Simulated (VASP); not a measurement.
Crystal: Al2FeO4.

```
Fe Al O
1.0
     0.00000    4.09502    4.09502
     4.09502    0.00000    4.09502
     4.09502    4.09502    0.00000
Fe Al O
2 4 8
Direct
  0.12500 0.12500 0.12500
  0.87500 0.87500 0.87500
  0.50000 0.50000 0.50000
  0.00000 0.50000 0.50000
  0.50000 0.50000 0.00000
  0.50000 0.00000 0.50000
  0.26330 0.26330 0.26330
  0.28990 0.73670 0.73670
  0.26330 0.26330 0.71010
  0.73670 0.28990 0.73670
  0.71010 0.26330 0.26330
  0.73670 0.73670 0.73670
  0.26330 0.71010 0.26330
  0.73670 0.73670 0.28990
```

* Program: VASP 6.6.1
* Task: relaxation of cell and atoms
* Functional: PBE
* Potentials or basis: VASP PAW PBE potentials, release 64 (Fe, Al, O)
* Cutoff: 600 eV
* k mesh: 5 × 5 × 5
* Occupations: methfessel-paxton, width 0.0337 eV
* Spin: collinear spin, typed start
* Starting moments: [4.0, -4.0, 0.0, 0.0, 0.0, 0.0, 0.0, 0.0, 0.0, 0.0, 0.0, 0.0, 0.0, 0.0] μB
* Hubbard terms: Fe d U = 3.54 eV

At the start: pressure 1.9 GPa; volume 9.81 Å³/atom.

Q: Where does the relaxation end?

A: Over 4 steps the energy falls by 8.6 meV/atom and the volume is 9.97 Å³/atom (+1.6 %); space group Fd-3m (No. 227, to 0.05 Å); moment 0.01 μB per cell.

The path:
| step | energy change (eV) | largest force (eV/Å) | pressure (GPa) | volume (Å³) |
| --- | --- | --- | --- | --- |
| 1 | 0.0000 | 0.9412 | 1.87 | 137.34 |
| 2 | -0.0898 | 0.5011 | 0.10 | 139.63 |
| 3 | -0.1200 | 0.0494 | 0.60 | 138.86 |
| 4 | -0.1208 | 0.0194 | -0.42 | 139.58 |

Final structure:
```cif
data_structure
_symmetry_space_group_name_H-M 'P 1'
_symmetry_Int_Tables_number 1
_cell_length_a 5.8220
_cell_length_b 5.8226
_cell_length_c 5.8231
_cell_angle_alpha 59.990
_cell_angle_beta 60.000
_cell_angle_gamma 60.010
_cell_volume 139.58
loop_
_atom_site_label
_atom_site_type_symbol
_atom_site_fract_x
_atom_site_fract_y
_atom_site_fract_z
_atom_site_occupancy
Fe1 Fe 0.12500 0.12500 0.12500 1
Fe2 Fe 0.87500 0.87500 0.87500 1
Al1 Al 0.50031 0.50033 0.49940 1
Al2 Al 0.99996 0.49940 0.50033 1
Al3 Al 0.50033 0.50031 0.99996 1
Al4 Al 0.49940 0.99996 0.50031 1
O1 O 0.26574 0.26580 0.26448 1
O2 O 0.29607 0.73368 0.73512 1
O3 O 0.26580 0.26574 0.70398 1
O4 O 0.73368 0.29607 0.73513 1
O5 O 0.70398 0.26448 0.26580 1
O6 O 0.73513 0.73512 0.73368 1
O7 O 0.26448 0.70398 0.26574 1
O8 O 0.73512 0.73513 0.29607 1
```

Run time: the PBE+U cell relaxation behind this (14 atoms in its input) took 62 min (wall time) on one MPI rank of Intel Xeon 6975P-C (Granite Rapids). Launch command: `mpirun -np 1 vasp_std > vasp.out`. The host was shared with other jobs, which can slow a run.
